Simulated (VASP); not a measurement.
# LaC35 (a cell with a defect) (Graphite 2H) in VASP: settings compared

Aim: see how the results for LaC35 (a cell with a defect) (Graphite 2H) move with the level of theory and the settings. Levels: r2SCAN, PBE. Tasks: electric field gradients.

Program: VASP 6.6.1. These are calculated values, not measurements. Logs are shortened: lines on timing, memory, paths and dates and some standing lists are left out, and cuts for length are marked.

### Step 1. The structure

The cell holds a defect, 36 atoms: a = 7.410 Å, b = 7.410 Å, c = 6.790 Å, α = 90.00°, β = 90.00°, γ = 120.00°.

### Step 2. Electric field gradients, r2SCAN

The input, POSCAR:

```
LaC35
1.0
    7.4099999999      0.0000000000      0.0000000000
   -3.7050000000      6.4172482420      0.0000000000
    0.0000000000      0.0000000000      6.7900000000
La C
1 35
Direct
    0.0000000000      0.0000000000     -0.1912728049
    0.0022294678      0.3359961062      0.0446880266
    0.0022294678      0.6662333617      0.0446880266
    0.3337666383     -0.0022294678      0.0446880266
    0.3337666383      0.3359961062      0.0446880266
    0.3333333333      0.6666666667      0.0434474788
    0.6640038938     -0.0022294678      0.0446880266
    0.6666666667      0.3333333333      0.0249009335
    0.6640038938      0.6662333617      0.0446880266
    0.0000000000      0.0000000000      0.4333551575
   -0.0002568953      0.3334162855      0.4777417810
   -0.0002568953      0.6663268193      0.4777417810
    0.3336731807      0.0002568953      0.4777417810
    0.3336731807      0.3334162855      0.4777417810
    0.3333333333      0.6666666667      0.4910032267
    0.6665837145      0.0002568953      0.4777417810
    0.6666666667      0.3333333333      0.4869457259
    0.6665837145      0.6663268193      0.4777417810
    0.1176256700      0.2352513399      0.0526977118
    0.1119310543      0.5559655271      0.0435839564
    0.1176256700      0.8823743300      0.0526977118
    0.4446434550      0.2223217275      0.0314658917
    0.4440344729      0.5559655271      0.0435839564
    0.4440344729      0.8880689457      0.0435839564
    0.7776782725      0.2223217275      0.0314658917
    0.7776782725      0.5553565450      0.0314658917
    0.7647486601      0.8823743300      0.0526977118
    0.2234142971      0.1117071485      0.4572712068
    0.2223095812      0.4446191624      0.4840350505
    0.2223095812      0.7776904188      0.4840350505
    0.5557437618      0.1114875236      0.4866266617
    0.5557437618      0.4442562382      0.4866266617
    0.5553808376      0.7776904188      0.4840350505
    0.8882928515      0.1117071485      0.4572712068
    0.8885124764      0.4442562382      0.4866266617
    0.8882928515      0.7765857029      0.4572712068
```

The input, INCAR.step1:

```
SYSTEM = LaC35
PREC = Accurate
ENCUT = 520
ISMEAR = -1
SIGMA = 0.01
LREAL = Auto
LASPH = .TRUE.
NELM = 100
NELECT = 152.0
NBANDS = 100
GGA = PE
ALGO = Normal
EDIFF = 1E-4
LWAVE = .TRUE.
LCHARG = .FALSE.
```

The input, INCAR.step2:

```
SYSTEM = LaC35
PREC = Accurate
ENCUT = 520
EDIFF = 1E-8
ISMEAR = -1
SIGMA = 0.01
LREAL = Auto
LASPH = .TRUE.
NELM = 100
ALGO = Normal
ISIF = 2
LWAVE = .FALSE.
LCHARG = .FALSE.
METAGGA = R2SCAN
LMIXTAU = .TRUE.
LEFG = .TRUE.
NELECT = 152.0
NBANDS = 100
ISTART = 1
```

The input, KPOINTS:

```
regular mesh
0
G
  3 3 3
  0 0 0
```

Potentials or basis: VASP PAW PBE potentials, release 64 (La, C).

Run with:

```
$ cat potpaw_PBE.64/La/POTCAR potpaw_PBE.64/C/POTCAR > POTCAR
$ cp INCAR.step1 INCAR
$ mpirun -np 1 vasp_std > vasp.out
$ cp INCAR.step2 INCAR
$ mpirun -np 1 vasp_std > vasp.out
```

OUTCAR:

```text
SYSTEM = LaC35
   PREC = Accurate
   ENCUT = 520
   EDIFF = 1E-8
   ISMEAR = -1
   LREAL = Auto
   LASPH = .TRUE.
   NELM = 100
   ISIF = 2
   METAGGA = R2SCAN
   NELECT = 152.0
   ISTART = 1

 ion  position               nearest neighbor table
   1  0.000  0.000  0.809-  27 2.24  19 2.24  21 2.24  10 2.55  34 2.78  28 2.78  36 2.78
   2  0.002  0.336  0.045-  19 1.39  20 1.41  25 1.44
   3  0.002  0.666  0.045-  21 1.39  20 1.41  26 1.44
   4  0.334  0.998  0.045-  21 1.39  24 1.41  22 1.44
   5  0.334  0.336  0.045-  19 1.39  23 1.41  22 1.44
   6  0.333  0.667  0.043-  20 1.42  24 1.42  23 1.42
   7  0.664  0.998  0.045-  27 1.39  24 1.41  25 1.44
   8  0.667  0.333  0.025-  25 1.43  22 1.43  26 1.43
   9  0.664  0.666  0.045-  27 1.39  23 1.41  26 1.44
  10  0.000  0.000  0.433-  34 1.44  28 1.44  36 1.44   1 2.55
  11  1.000  0.333  0.478-  35 1.43  29 1.43  34 1.43
  12  1.000  0.666  0.478-  35 1.43  30 1.43  36 1.43
  13  0.334  0.000  0.478-  31 1.43  30 1.43  28 1.43
  14  0.334  0.333  0.478-  32 1.43  29 1.43  28 1.43
  15  0.333  0.667  0.491-  30 1.43  33 1.43  29 1.43
  16  0.667  0.000  0.478-  31 1.43  33 1.43  34 1.43
[... 9 lines left out ...]
  26  0.778  0.555  0.031-   8 1.43   3 1.44   9 1.44
  27  0.765  0.882  0.053-   9 1.39   7 1.39   1 2.24
  28  0.223  0.112  0.457-  13 1.43  14 1.43  10 1.44   1 2.78
  29  0.222  0.445  0.484-  15 1.43  14 1.43  11 1.43
  30  0.222  0.778  0.484-  15 1.43  12 1.43  13 1.43
  31  0.556  0.111  0.487-  17 1.42  16 1.43  13 1.43
  32  0.556  0.444  0.487-  17 1.42  14 1.43  18 1.43
  33  0.555  0.778  0.484-  15 1.43  18 1.43  16 1.43
  34  0.888  0.112  0.457-  16 1.43  11 1.43  10 1.44   1 2.78
  35  0.889  0.444  0.487-  17 1.42  11 1.43  12 1.43
  36  0.888  0.777  0.457-  12 1.43  18 1.43  10 1.44   1 2.78

  LATTYP: Found a hexagonal cell.
 ALAT       =     7.4099999999
 C/A-ratio  =     0.9163292848

  Lattice vectors:

 A1 = (   7.4099999999,   0.0000000000,   0.0000000000)
 A2 = (  -3.7050000000,   6.4172482420,   0.0000000000)
 A3 = (   0.0000000000,   0.0000000000,   6.7900000000)

Analysis of symmetry for initial positions (statically):
=====================================================================
 Subroutine PRICEL returns:
 Original cell was already a primitive cell.

 Routine SETGRP: Setting up the symmetry group for a
 hexagonal supercell.
[... 864 lines left out ...]

  FORCE on cell =-STRESS in cart. coord.  units (eV):
  Direction    XX          YY          ZZ          XY          YZ          ZX
  --------------------------------------------------------------------------------------
  -------------------------------------------------------------------------------------
  Total       14.6719348     14.6719348     30.1685442     -0.0000000      0.0000000      0.0000000
  in kB       72.8049902     72.8049902    149.7021764     -0.0000000      0.0000000      0.0000000
  external PRESSURE =      98.4373856 kB  Pullay stress =       0.0000000 kB

 VOLUME and BASIS-vectors are now :
 -----------------------------------------------------------------------------
  energy-cutoff  :      520.00
  volume of cell :      322.88
      direct lattice vectors                 reciprocal lattice vectors
     7.410000000  0.000000000  0.000000000     0.134952767  0.077915016  0.000000000
    -3.705000000  6.417248242  0.000000000     0.000000000  0.155830032  0.000000000
     0.000000000  0.000000000  6.790000000     0.000000000  0.000000000  0.147275405

 POSITION                                       TOTAL-FORCE (eV/Angst)
 -----------------------------------------------------------------------------------
      0.00000      0.00000      5.49126         0.000000      0.000000      0.309642
     -1.22835      2.15617      0.30343         0.126533      0.070807      0.004307
     -2.45187      4.27538      0.30343         0.124587      0.074178      0.004307
     -1.22353      6.40294      0.30343        -0.001946     -0.144984      0.004307
      1.22835      2.15617      0.30343        -0.126533      0.070807      0.004307
     -0.00000      4.27817      0.29501         0.000000      0.000000      0.001825
[... 28 lines left out ...]
      4.93791      2.85090      3.30420        -0.002031     -0.001172     -0.007080
      3.70500      4.98354      3.10487         0.000000     -0.045764     -0.045200
 -----------------------------------------------------------------------------------
    total drift:                               -0.000002      0.000001      0.030265

  FREE ENERGIE OF THE ION-ELECTRON SYSTEM (eV)
  ---------------------------------------------------
  free  energy   TOTEN  =      -364.8167852518 eV

  energy  without entropy=     -364.8165717227  energy(sigma->0) =     -364.81667849

 Electric field gradients (V/A^2)
---------------------------------------------------------------------
 ion       V_xx      V_yy      V_zz      V_xy      V_xz      V_yz
---------------------------------------------------------------------
   1     218.704   218.704  -437.408    -0.000     0.000    -0.000
   2     -19.742   -13.731    33.473     3.654    -2.056     0.793
   3     -12.069   -21.403    33.473    -0.776    -0.341    -2.177
   4     -18.398   -15.075    33.473    -4.430     1.715     1.384
   5     -19.742   -13.731    33.472    -3.654     2.056     0.793
   6     -14.414   -14.414    28.828    -0.000     0.000    -0.000
[... 28 lines left out ...]
  35     -13.139   -12.323    25.462    -0.706     0.424     0.245
  36     -12.018    -8.604    20.621    -0.000     0.000     0.716
---------------------------------------------------------------------

 Electric field gradients after diagonalization (V/A^2)
 (convention: |V_zz| > |V_xx| > |V_yy|)
----------------------------------------------------------------------
 ion       V_xx      V_yy      V_zz     asymmetry (V_yy - V_xx)/ V_zz
----------------------------------------------------------------------
   1     218.704   218.703  -437.408       0.000
   2     -21.555   -12.006    33.561       0.285
   3     -21.555   -12.006    33.561       0.285
   4     -21.555   -12.006    33.561       0.285
   5     -21.555   -12.006    33.561       0.285
   6     -14.414   -14.414    28.828       0.000
[... 28 lines left out ...]
  35     -13.553   -11.916    25.468       0.064
  36     -12.018    -8.621    20.639       0.165
----------------------------------------------------------------------

           NMR quadrupolar parameters

 Cq : quadrupolar parameter    Cq=e*Q*V_zz/h
 eta: asymmetry parameters     (V_yy - V_xx)/ V_zz
 Q  : nuclear electric quadrupole moment in mb (millibarn)
----------------------------------------------------------------------
 ion       Cq(MHz)       eta       Q (mb)
----------------------------------------------------------------------
   1      -1.058       0.000       1.000
   2       0.081       0.285       1.000
   3       0.081       0.285       1.000
   4       0.081       0.285       1.000
   5       0.081       0.285       1.000
   6       0.070       0.000       1.000
[... 28 lines left out ...]
  35       0.062       0.064       1.000
  36       0.050       0.165       1.000
----------------------------------------------------------------------
```

OUTCAR.step1:

```text
SYSTEM = LaC35
   PREC = Accurate
   ENCUT = 520
   ISMEAR = -1
   LREAL = Auto
   LASPH = .TRUE.
[... 949 lines left out ...]
     -0.00000      4.27817      0.29501         0.000000      0.000000      0.000591
[... 28 lines left out ...]
      4.93791      2.85090      3.30420         0.005996      0.003462      0.006275
      3.70500      4.98354      3.10487         0.000000     -0.011742      0.002384
 -----------------------------------------------------------------------------------
    total drift:                               -0.000002      0.000002      0.028792

  FREE ENERGIE OF THE ION-ELECTRON SYSTEM (eV)
  ---------------------------------------------------
  free  energy   TOTEN  =      -314.3064383066 eV

  energy  without entropy=     -314.3058455678  energy(sigma->0) =     -314.30614194
```

It took 19 min on 1 thread of AMD EPYC 9R45 (Zen 5), shared host; peak memory 0.49 GiB.

Results:

```yaml
Free_energy: -364.8168 eV
Largest_force: 0.310 eV/Å
Band_gap_on_the_k_mesh: 0.10 eV, indirect (least direct gap 0.59 eV)
```

Forces on the atoms (eV/Å):
```
La   0.000  0.000  0.310
C    0.127  0.071  0.004
C    0.125  0.074  0.004
C   -0.002 -0.145  0.004
C   -0.127  0.071  0.004
C    0.000  0.000  0.002
C    0.002 -0.145  0.004
C    0.000  0.000  0.021
C   -0.125  0.074  0.004
C    0.000  0.000  0.012
C    0.002 -0.023  0.003
C   -0.019  0.013  0.003
C   -0.021  0.010  0.003
C   -0.002 -0.023  0.003
C    0.000  0.000 -0.009
C    0.021  0.010  0.003
C    0.000  0.000 -0.033
C    0.019  0.013  0.003
C    0.000  0.082 -0.080
C   -0.055 -0.032  0.034
C    0.071 -0.041 -0.080
C    0.014  0.008  0.001
C    0.055 -0.032  0.034
C    0.000  0.064  0.034
C   -0.014  0.008  0.001
C    0.000 -0.016  0.001
C   -0.071 -0.041 -0.080
C    0.040  0.023 -0.045
C    0.000  0.000 -0.019
C    0.000  0.000 -0.019
C    0.000  0.002 -0.007
C    0.002 -0.001 -0.007
C    0.000  0.000 -0.019
C   -0.040  0.023 -0.045
C   -0.002 -0.001 -0.007
C    0.000 -0.046 -0.045
```

Electric field gradients, principal values (V/Å²):
```
atom      Vxx      Vyy       Vzz
1 La  218.703  218.704  -437.408
 2 C  -12.006  -21.555    33.561
 3 C  -12.006  -21.555    33.561
 4 C  -12.006  -21.555    33.561
 5 C  -12.006  -21.555    33.561
 6 C  -14.414  -14.414    28.828
 7 C  -12.006  -21.555    33.561
 8 C  -17.412  -17.412    34.823
 9 C  -12.006  -21.555    33.561
10 C  -10.403  -10.405    20.809
11 C  -13.284  -15.089    28.373
12 C  -13.283  -15.090    28.373
13 C  -13.283  -15.090    28.373
14 C  -13.283  -15.089    28.373
15 C  -14.102  -14.103    28.205
16 C  -13.284  -15.089    28.373
17 C  -14.466  -14.466    28.931
18 C  -13.283  -15.089    28.373
19 C   -5.356  -41.888    47.244
20 C  -14.906  -15.977    30.883
21 C   -5.358  -41.887    47.245
22 C   -8.251  -10.875    19.126
23 C  -14.906  -15.977    30.883
24 C  -14.906  -15.977    30.883
25 C   -8.253  -10.874    19.126
26 C   -8.251  -10.875    19.126
27 C   -5.356  -41.888    47.244
28 C   -8.621  -12.018    20.639
29 C  -11.875  -12.813    24.689
30 C  -11.877  -12.812    24.689
31 C  -11.916  -13.553    25.468
32 C  -11.916  -13.552    25.469
33 C  -11.875  -12.813    24.689
34 C   -8.621  -12.018    20.638
35 C  -11.916  -13.553    25.468
36 C   -8.621  -12.018    20.639
```

Caveat: the cell carries a net charge on a neutralising background, which shifts energy and pressure; the cell is charged against a uniform background, so pressure and absolute levels hang on convention; the PAW data sets were made with another functional, which shifts forces and pressure a little; spin-orbit coupling is left out, which moves the levels of the heavy elements.

[end of part 1 of 4]
